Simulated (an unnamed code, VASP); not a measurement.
**TiS2: VASP beside the unnamed code**

Aim: how closely do two programs agree when they are given the same cell, functional and k mesh? The cell comes out of the VASP series on this material, whose earlier steps may have relaxed, scaled or displaced it; both programs get it as it stands.

Calculated with the unnamed code; plane waves, with VASP 6.6.1 beside it; band structure at PBE and band structure at PBE, spin-orbit coupling.

## (1) Starting point

Symmetry: P-3m1, No. 164, trigonal system. The conventional cell has a = 3.412 Å, b = 3.412 Å, c = 5.695 Å, α = 90.00°, β = 90.00°, γ = 120.00°. Nearest to Ti lie 6 S at 2.42 Å. Nearest to S lie 3 Ti at 2.42 Å. Farther neighbours and most contacts between anions are not listed.

## (2) the unnamed code: band structure, PBE

The unnamed code runs on its default PAW (the set named soft_2) files.

Levels along a path test the potential and the projectors away from the mesh points.

input.yaml reads:

```yaml
crystal:
  lattice:
    - [3.41200014, 0.0, 0.0]
    - [-1.70600007, 2.954878799, 0.0]
    - [0.0, 0.0, 5.695]
  atoms:
    - { symbol: Ti, position: [0.0, 0.0, 0.0] }
    - { symbol: S, position: [0.333333333, 0.666666667, 0.2482062138] }
    - { symbol: S, position: [0.666666667, 0.333333333, 0.7517937862] }
hamiltonian:
  xc: pbe
  pseudopotentials: { kind: paw }
kpoints:
  mp_grid: { grid: [14, 14, 8] }
  band_path:
    path:
      - [0.0, 0.0, 0.0]
      - [0.15217, 0.0, 0.0]
      - [0.30435, 0.0, 0.0]
      - [0.47826, 0.0, 0.0]
      - [0.46377, 0.07246, 0.0]
      - [0.4058, 0.18841, 0.0]
      - [0.35507, 0.28986, 0.0]
      - [0.28986, 0.28986, 0.0]
      - [0.17391, 0.17391, 0.0]
      - [0.07246, 0.07246, 0.0]
      - [0.0, 0.0, 0.04348]
      - [0.0, 0.0, 0.19565]
      - [0.0, 0.0, 0.34783]
      - [0.0, 0.0, 0.5]
      - [0.15217, 0.0, 0.5]
      - [0.32609, 0.0, 0.5]
      - [0.47826, 0.0, 0.5]
      - [0.45652, 0.08696, 0.5]
      - [0.4058, 0.18841, 0.5]
      - [0.35507, 0.28986, 0.5]
      - [0.27536, 0.27536, 0.5]
      - [0.17391, 0.17391, 0.5]
      - [0.05797, 0.05797, 0.5]
      - [0.5, 0.0, 0.45652]
      - [0.5, 0.0, 0.30435]
      - [0.5, 0.0, 0.13043]
      - [0.33333, 0.33333, 0.0]
      - [0.33333, 0.33333, 0.17391]
      - [0.33333, 0.33333, 0.32609]
      - [0.33333, 0.33333, 0.5]
    npoints: 1
scf:
  occupations: { method: gaussian, width: 0.02 }
  n_extra_bands: 7
output:
  forces: true
  stress: true
  eigenvalues: true
```

On the command line:

```sh
$ dft run input.yaml --threads 2 --pin off --max-ram 4608MiB --backend cpu --events-out ev --progress --plain --runs-dir out
```

Numbers of over 12 decimals in the logs are rounded to 6 here.

The log of the run:

```text
scf.n_extra_bands = 7 over 12 filled bands (N_el = 24.0): the run solves 19 bands
Engine: dft, aarch64-unknown-linux-gnu
Pseudopotentials: kind: paw
Pseudopotential: Ti, paw, valence charge 12, recommended cutoff 420 eV (normal), Ti.paw
Pseudopotential: S, paw, valence charge 6, recommended cutoff 420 eV (normal), S.paw
Functional definition: PBE
  parameter kappa = 0.804
  parameter beta = 0.066725
  exchange = pbe_x(kappa = kappa, mu = beta*pi^2/3)
  correlation = pbe_c(beta = beta)
Crystal: 3 atoms, lattice volume = 57.417 Å³
Basis set: ecut = 420 eV, 1123 PW (Γ), exchange–correlation on 48×48×80 points (8 copies of the dense FFT grid, shifted against one another)
Bands: 19, of which v1, the nominal top of the filled ones, is band 12 counted from 1 (11 counted from 0)
Symmetry: 12 space group operations
Space group: P-3m1 (ITA 164), of the structure as read, at distance tolerance 3.9e-5 Å
k-points: 168 of 1568
Non-local potential: Ti, projectors of the file, l = 0: 3, l = 1: 2, l = 2: 3, l = 3: 1
Non-local potential: S, projectors of the file, l = 0: 2, l = 1: 2, l = 2: 2
PAW form: soft (Blöchl's): semilocal exchange-correlation on the pseudo side does not see the compensation charge
PAW one-centre angular grid: Ti, 590 points (default); XC on 64 Gauss nodes
PAW one-centre angular grid: S, 110 points (default); XC on 64 Gauss nodes
Initial density: superposition of atomic densities (neutral atoms: chi_scale 0, normalization atom), corrected by the library's trained network
Initial wavefunctions: pseudopotential atomic-orbital guess
Functional: x = pbe(κ = 0.804, μ = 0.219515), c = pbe(β = 0.066725)
SCF iter   1: F=—  HF=-4307.668915 eV  |F-HF|=—  |Δ(HF+E_count)|=         —  Δρ=4.02e-3  dr2=1.64e-2  ethr=1.77e-3  ⟨swp⟩=5.7  Hψ=16954  notcnv=0
preconditioner: auto → none  [insulator: Δε(μ)=0.023 eV  Ē_g=8.958 eV  σ=0.020 eV  W_gap=0.52  n_scr=10 (ndim 8)  ℏωp=19.6 eV  f_vac=0.009  D(μ)=0.27/eV (n_scr^D=0)  ε∞_Penn≈5.8]
SCF iter   2: F=—  HF=-4307.667175 eV  |F-HF|=—  |Δ(HF+E_count)|=   1.74e-3  Δρ=1.91e-3  dr2=3.43e-3  ethr=6.85e-5  ⟨swp⟩=2.0  Hψ=5239  notcnv=0  defer=299
SCF iter   3: F=—  HF=-4307.667064 eV  |F-HF|=—  |Δ(HF+E_count)|=   1.11e-4  Δρ=3.52e-4  dr2=2.40e-4  ethr=1.43e-5  ⟨swp⟩=2.7  Hψ=4397  notcnv=0  defer=336
SCF iter   4: F=—  HF=-4307.667025 eV  |F-HF|=—  |Δ(HF+E_count)|=   3.91e-5  Δρ=1.17e-4  dr2=8.20e-6  ethr=1.00e-6  ⟨swp⟩=2.0  Hψ=3860  notcnv=0  defer=336
SCF iter   5: F=—  HF=-4307.667048 eV  |F-HF|=—  |Δ(HF+E_count)|=   2.32e-5  Δρ=1.74e-5  dr2=5.30e-7  ethr=3.42e-8  ⟨swp⟩=2.1  Hψ=4187  notcnv=0  defer=336
SCF iter   6: F=-4307.667048 eV  HF=-4307.667048 eV  |F-HF|=3.79e-9  |Δ(HF+E_count)|=   8.57e-9  Δρ=3.58e-6  dr2=4.39e-9  ethr=4.17e-10  ⟨swp⟩=9.2  Hψ=15275  notcnv=0
SCF 1 converged in 6 iterations: F = -4307.667048 eV  dr2 = 4.39e-9
  greatest PAW one-centre occupation: 0.999 electrons in one spin orbital (limit 2), on the Ti atom at site 0 (counted from 0), in its partial waves of l = 0
NSCF: frozen V_eff on 30 k-points
SCF converged after 6 iterations
Free energy (F): -4307.667048 eV
Harris-Foulkes:  -4307.667048 eV  (|F-HF|=3.79e-9)
Internal energy: -4307.666972 eV  (E = F + TS)
E sigma→0 (E₀):  -4307.667010 eV
Entropy (-TS):   -0.000077 eV (-0.026 meV/atom)
Fermi energy:    7.800877 eV
--- Per-component energies (eV) ---
  E_band       = -215.110813
  E_kinetic    = 485.422872
  E_local      = -1577.981263  (includes V_loc(G=0)·N_el)
  E_nonlocal   = 62.712315
  E_hartree    = 645.572914
  E_xc         = -292.522456
  E_vxc        = -297.907784  (∫ρ·V_xc dr)
  E_paw        = -2246.795119  (= ΣΔE_a)
  E_vpaw       = -178.502611  (= ΣTr[D̂ρ^β])
  E_aug_tail   = 0.000134  (compensation charges beyond the density's cutoff)
  E_ewald      = -1384.076368
  E_smearing   = -0.000077  (= −TS)
  E_closure    = -0.000000  (closes the sum)
  Σ components = -4307.667048   (vs F -4307.667048, Δ=0.00e0)
--- Forces (eV/Å), atoms counted from 1 ---
  atom   1  Ti     0.00000000     0.00000000     0.00000000
  atom   2  S      0.00000000    -0.00000000    -0.01884128
  atom   3  S      0.00000000     0.00000000     0.01884128
  max |Σ_I F_I| component: 0.00e0 eV/Å
--- Stress (GPa, compression-positive) ---
        0.598090       0.000000      -0.000000
        0.000000       0.598090      -0.000000
       -0.000000       0.000000       1.968907
  P = ⅓ Tr σ = 1.0550 GPa (10.550 kbar)
--- Band table (eV; the first three rows and the last of 168) ---
  k-point 0: bands = [... 8 lower, 4.9784, 7.7649, 7.8554, 7.8554, 8.2736, 8.2736, 8.7248, 11.2764, ... 3 higher]
  k-point 1: bands = [... 8 lower, 4.9845, 7.3781, 7.8296, 7.8296, 8.2715, 8.2715, 8.9139, 11.3186, ... 3 higher]
  k-point 2: bands = [... 8 lower, 4.9993, 6.6264, 7.7691, 7.7691, 8.2656, 8.2656, 9.1435, 11.4207, ... 3 higher]
  k-point 167: bands = [... 8 lower, 4.1057, 4.7924, 5.5540, 5.6844, 8.8784, 9.2755, 9.3222, 11.2388, ... 3 higher]
```

Elapsed: 9.2 s, on 2 threads of Arm Neoverse N1, shared host; peak memory 0.43 GiB; 18 s of CPU time.

## (3) VASP: band structure, PBE

The same cell, functional, mesh and smearing now go to VASP, with its own data sets and cutoff.

Lines of VASP's logs that name or quote its potential files are left out.

INCAR reads:

```
SYSTEM = TiS2
PREC = Accurate
ENCUT = 400
EDIFF = 1E-06
NELM = 100
ISMEAR = 0
SIGMA = 0.02
LREAL = .FALSE.
ALGO = Normal
GGA = PE
NBANDS = 25
LASPH = .TRUE.
LORBIT = 11
LWAVE = .FALSE.
LCHARG = .FALSE.
KPAR = 4
ISIF = 2
```

POSCAR reads:

```
TiS2
1.0
    3.4120001400      0.0000000000      0.0000000000
   -1.7060000700      2.9548787990      0.0000000000
    0.0000000000      0.0000000000      5.6950000000
Ti S
1 2
Direct
    0.0000000000      0.0000000000      0.0000000000
    0.3333333330      0.6666666670      0.2482062138
    0.6666666670      0.3333333330      0.7517937862
```

KPOINTS reads:

```
Automatic mesh
0
Gamma
14 14 8
0 0 0
```

KPOINTS_OPT reads:

```
Line mode
24
Line-mode
Reciprocal
  0.00000000   0.00000000   0.00000000 GAMMA
  0.50000000   0.00000000   0.00000000 M

  0.50000000   0.00000000   0.00000000 M
  0.33333333   0.33333333   0.00000000 K

  0.33333333   0.33333333   0.00000000 K
  0.00000000   0.00000000   0.00000000 GAMMA

  0.00000000   0.00000000   0.00000000 GAMMA
  0.00000000   0.00000000   0.50000000 A

  0.00000000   0.00000000   0.50000000 A
  0.50000000   0.00000000   0.50000000 L

  0.50000000   0.00000000   0.50000000 L
  0.33333333   0.33333333   0.50000000 H

  0.33333333   0.33333333   0.50000000 H
  0.00000000   0.00000000   0.50000000 A

  0.50000000   0.00000000   0.50000000 L
  0.50000000   0.00000000   0.00000000 M

  0.33333333   0.33333333   0.00000000 K
  0.33333333   0.33333333   0.50000000 H
```

Potentials, in the order of the species: Ti_sv and S (PBE family, release 64).

On the command line:

```sh
$ mpirun -np 4 vasp_std
```

The log of the run:

```text
[banner, memory and clock lines left out]
running    4 mpi-ranks, on    1 nodes
 distrk:  each k-point on    1 cores,    4 groups
 distr:  one band on    1 cores,    1 groups

 POSCAR found type information on POSCAR TiS
 POSCAR found :  2 types and       3 ions
 LDA part: xc-table for (Slater+PW92), standard interpolation
 POSCAR, INCAR and KPOINTS ok, starting setup
 FFT: planning ... GRIDC
 FFT: planning ... GRID_SOFT
 FFT: planning ... GRID
 WAVECAR not read
 entering main loop
       N       E                     dE             d eps       ncg     rms          rms(c)
DAV:   1     0.184615962639E+03    0.18462E+03   -0.94946E+03  8408   0.805E+02
DAV:   2    -0.806533003604E+01   -0.19268E+03   -0.18220E+03  9328   0.247E+02
DAV:   3    -0.232346474651E+02   -0.15169E+02   -0.14975E+02 11102   0.730E+01
DAV:   4    -0.237346824021E+02   -0.50003E+00   -0.49860E+00 10735   0.126E+01
DAV:   5    -0.237472307387E+02   -0.12548E-01   -0.12546E-01 11086   0.190E+00    0.145E+01
DAV:   6    -0.210170844465E+02    0.27301E+01   -0.22283E+01  8747   0.335E+01    0.107E+01
DAV:   7    -0.202337094742E+02    0.78337E+00   -0.15541E+01  9379   0.221E+01    0.611E+00
DAV:   8    -0.200034878587E+02    0.23022E+00   -0.29017E+00  9347   0.105E+01    0.291E+00
DAV:   9    -0.199274424631E+02    0.76045E-01   -0.73805E-01 10026   0.514E+00    0.732E-01
DAV:  10    -0.199268711909E+02    0.57127E-03   -0.51175E-02 10389   0.132E+00    0.392E-01
DAV:  11    -0.199259433395E+02    0.92785E-03   -0.35055E-03 10024   0.372E-01    0.201E-01
DAV:  12    -0.199255949147E+02    0.34842E-03   -0.13234E-03 10946   0.192E-01    0.618E-02
DAV:  13    -0.199256360015E+02   -0.41087E-04   -0.95720E-05  9151   0.681E-02    0.231E-02
DAV:  14    -0.199256281003E+02    0.79012E-05   -0.44969E-05 11986   0.365E-02    0.130E-02
DAV:  15    -0.199256287008E+02   -0.60052E-06   -0.25457E-06  9089   0.101E-02
   1 F= -.19925629E+02 E0= -.19925589E+02  d E =-.789301E-04
 Start KPOINTS_OPT (optional k-point list driver)
k-point batch [1-168\216]
       N       E                     dE             ncg
DAV:   1    -0.114657297483E+05   -0.96454E+05     8424
DAV:   2    -0.428937885677E+05   -0.31428E+05     9131
DAV:   3    -0.453379935981E+05   -0.24442E+04    11398
DAV:   4    -0.454187070778E+05   -0.80713E+02    10055
DAV:   5    -0.454209997985E+05   -0.22927E+01    10855
DAV:   6    -0.454210687555E+05   -0.68957E-01    10514
DAV:   7    -0.454210713565E+05   -0.26010E-02    10760
DAV:   8    -0.454210714694E+05   -0.11291E-03     9351
DAV:   9    -0.454210714741E+05   -0.46952E-05     7821
DAV:  10    -0.454210714746E+05   -0.50150E-06     5886
k-point batch [169-216\216]
       N       E                     dE             ncg
DAV:   1     0.524521241540E+05   -0.42024E+05     2408
DAV:   2     0.436824743888E+05   -0.87696E+04     2737
DAV:   3     0.430145582860E+05   -0.66792E+03     3186
DAV:   4     0.429950014032E+05   -0.19557E+02     2907
DAV:   5     0.429944492989E+05   -0.55210E+00     2981
DAV:   6     0.429944303110E+05   -0.18988E-01     2962
DAV:   7     0.429944295934E+05   -0.71764E-03     3086
DAV:   8     0.429944295622E+05   -0.31221E-04     2696
DAV:   9     0.429944295609E+05   -0.13074E-05     2315
DAV:  10     0.429944295607E+05   -0.13576E-06     1626
```

OUTCAR, selected parts (step 3):

```text
ion  position               nearest neighbor table
   1  0.000  0.000  0.000-   2 2.42   3 2.42   3 2.42   2 2.42   3 2.42   2 2.42
   2  0.333  0.667  0.248-   1 2.42   1 2.42   1 2.42
   3  0.667  0.333  0.752-   1 2.42   1 2.42   1 2.42

  LATTYP: Found a hexagonal cell.
 ALAT       =     3.4120001400
 C/A-ratio  =     1.6691089585

 Subroutine GETGRP returns: Found 12 space group operations
 (whereof 12 operations were pure point group operations)

The static configuration has the point symmetry D_3d.

 Found    168 irreducible k-points:

   k-points           NKPTS =    168   k-points in BZ     NKDIM =    168   number of bands    NBANDS=     25

   dimension x,y,z NGX =    24 NGY =   24 NGZ =   40
   dimension x,y,z NGXF=    48 NGYF=   48 NGZF=   80

   ENCUT  =  400.0 eV  29.40 Ry    5.42 a.u.   5.56  5.56  9.29*2*pi/ulx,y,z

   NELECT =      24.0000    total number of electrons

 k-points in reciprocal lattice and weights: Automatic mesh
   0.00000000  0.00000000  0.00000000       0.001
   0.07142857  0.00000000  0.00000000       0.004
   0.14285714  0.00000000  0.00000000       0.004
   0.21428571 -0.00000000  0.00000000       0.004
   0.28571429 -0.00000000  0.00000000       0.004
   0.35714286  0.00000000  0.00000000       0.004
   0.42857143 -0.00000000  0.00000000       0.004
   0.50000000  0.00000000  0.00000000       0.002
   0.07142857  0.07142857  0.00000000       0.004
[...]
0.28571429  0.28571429  0.50000000       0.004
   0.35714286  0.28571429  0.50000000       0.004

 average (electrostatic) potential at core
       1 -76.3582       2 -85.7238       3 -85.7238

 E-fermi :   5.4289

 k-point     1 :       0.0000    0.0000    0.0000
  band No.  band energies     occupation
    ...
      6      -6.6418      2.00000
      7       0.1013      2.00000
      8       2.6153      2.00000
      9       2.6153      2.00000
     10       5.3937      1.98731
     11       5.4886      0.00002
     12       5.4886      0.00002
     13       5.9026      0.00000
     14       5.9026      0.00000
     15       6.3505      0.00000
    ...

 k-point     2 :       0.0714    0.0000    0.0000
  band No.  band energies     occupation
    ...
      8       2.5016      2.00000
      9       2.6374      2.00000
     10       4.9284      2.00000
     11       5.1557      2.00000
     12       5.3996      1.96166
     13       6.0544      0.00000
     14       6.2127      0.00000
     15       6.4646      0.00000
     16       8.7561      0.00000
     17       8.8717      0.00000
    ...

 k-point     3 :       0.1429    0.0000    0.0000
  band No.  band energies     occupation
    ...
      8       2.2295      2.00000
      9       2.6957      2.00000
     10       3.9836      2.00000
     11       4.7106      2.00000
     12       5.2923      2.00000
     13       6.0292      0.00000
     14       6.5774      0.00000
     15       6.7040      0.00000
     16       8.6022      0.00000
     17       8.8299      0.00000
    ...

  Total        0.1379479      0.1379479      0.6549398      0.0000000     -0.0000000      0.0000000
  in kB        3.8493144      3.8493144     18.2755113      0.0000000     -0.0000000      0.0000000
  external PRESSURE =       8.6580467 kB  Pullay stress =       0.0000000 kB

  energy-cutoff  :      400.00
  volume of cell :       57.42
      direct lattice vectors                 reciprocal lattice vectors
     3.412000140  0.000000000  0.000000000     0.293083224  0.169211678  0.000000000
    -1.706000070  2.954878799  0.000000000     0.000000000  0.338423356  0.000000000
     0.000000000  0.000000000  5.695000000     0.000000000  0.000000000  0.175592625

 POSITION                                       TOTAL-FORCE (eV/Angst)
 -----------------------------------------------------------------------------------
      0.00000      0.00000      0.00000        -0.000000      0.000000      0.000000
     -0.00000      1.96992      1.41353        -0.000000     -0.000000     -0.003885
      1.70600      0.98496      4.28147         0.000000      0.000000      0.003885
 -----------------------------------------------------------------------------------
    total drift:                                0.000000     -0.000000     -0.000000

  FREE ENERGIE OF THE ION-ELECTRON SYSTEM (eV)
  ---------------------------------------------------
  free  energy   TOTEN  =       -19.9256287008 eV

  energy  without entropy=      -19.9255497707  energy(sigma->0) =      -19.92558924

 total charge
# of ion       s       p       d       tot
------------------------------------------
    1        2.187   6.193   1.798  10.177
    2        1.356   2.375   0.000   3.731
    3        1.356   2.375   0.000   3.731
--------------------------------------------------
tot          4.898  10.943   1.798  17.639

[... 3 further parts left out ...]
```

This run has no spin polarisation, although Ti can carry a moment.

## (4) Differences

Known differences besides the PAW data sets themselves: the cutoff is 420 eV in the unnamed code and 400 eV in VASP. Total energies have different zeros and are not compared.

Both answers:

```
      quantity  unnamed  VASP  difference
pressure (GPa)    1.06  0.87       +0.19
```

At this near-relaxed geometry the largest component of a force difference is 15 meV/Å. Levels from 3 eV below to 2 eV above the Fermi level differ by 4 meV r.m.s. and 10 meV at most; each VASP level is matched to the nearest of the unnamed code, which flatters the figure a little.

(Part 1 of 2 ends here.)

[Lines on the potential files, build, host, timing and source positions are cut from VASP's logs without a mark.]

[Logs are printed without paths, hosts, clocks, repeated set-up lines and the standing remarks that a program may print on its own settings, such as how far it seeks lower states.]

[Hosts, paths, dates, database ids (printed as entryN), source tags and the programs' standing remarks are cut or masked in the printed files.]
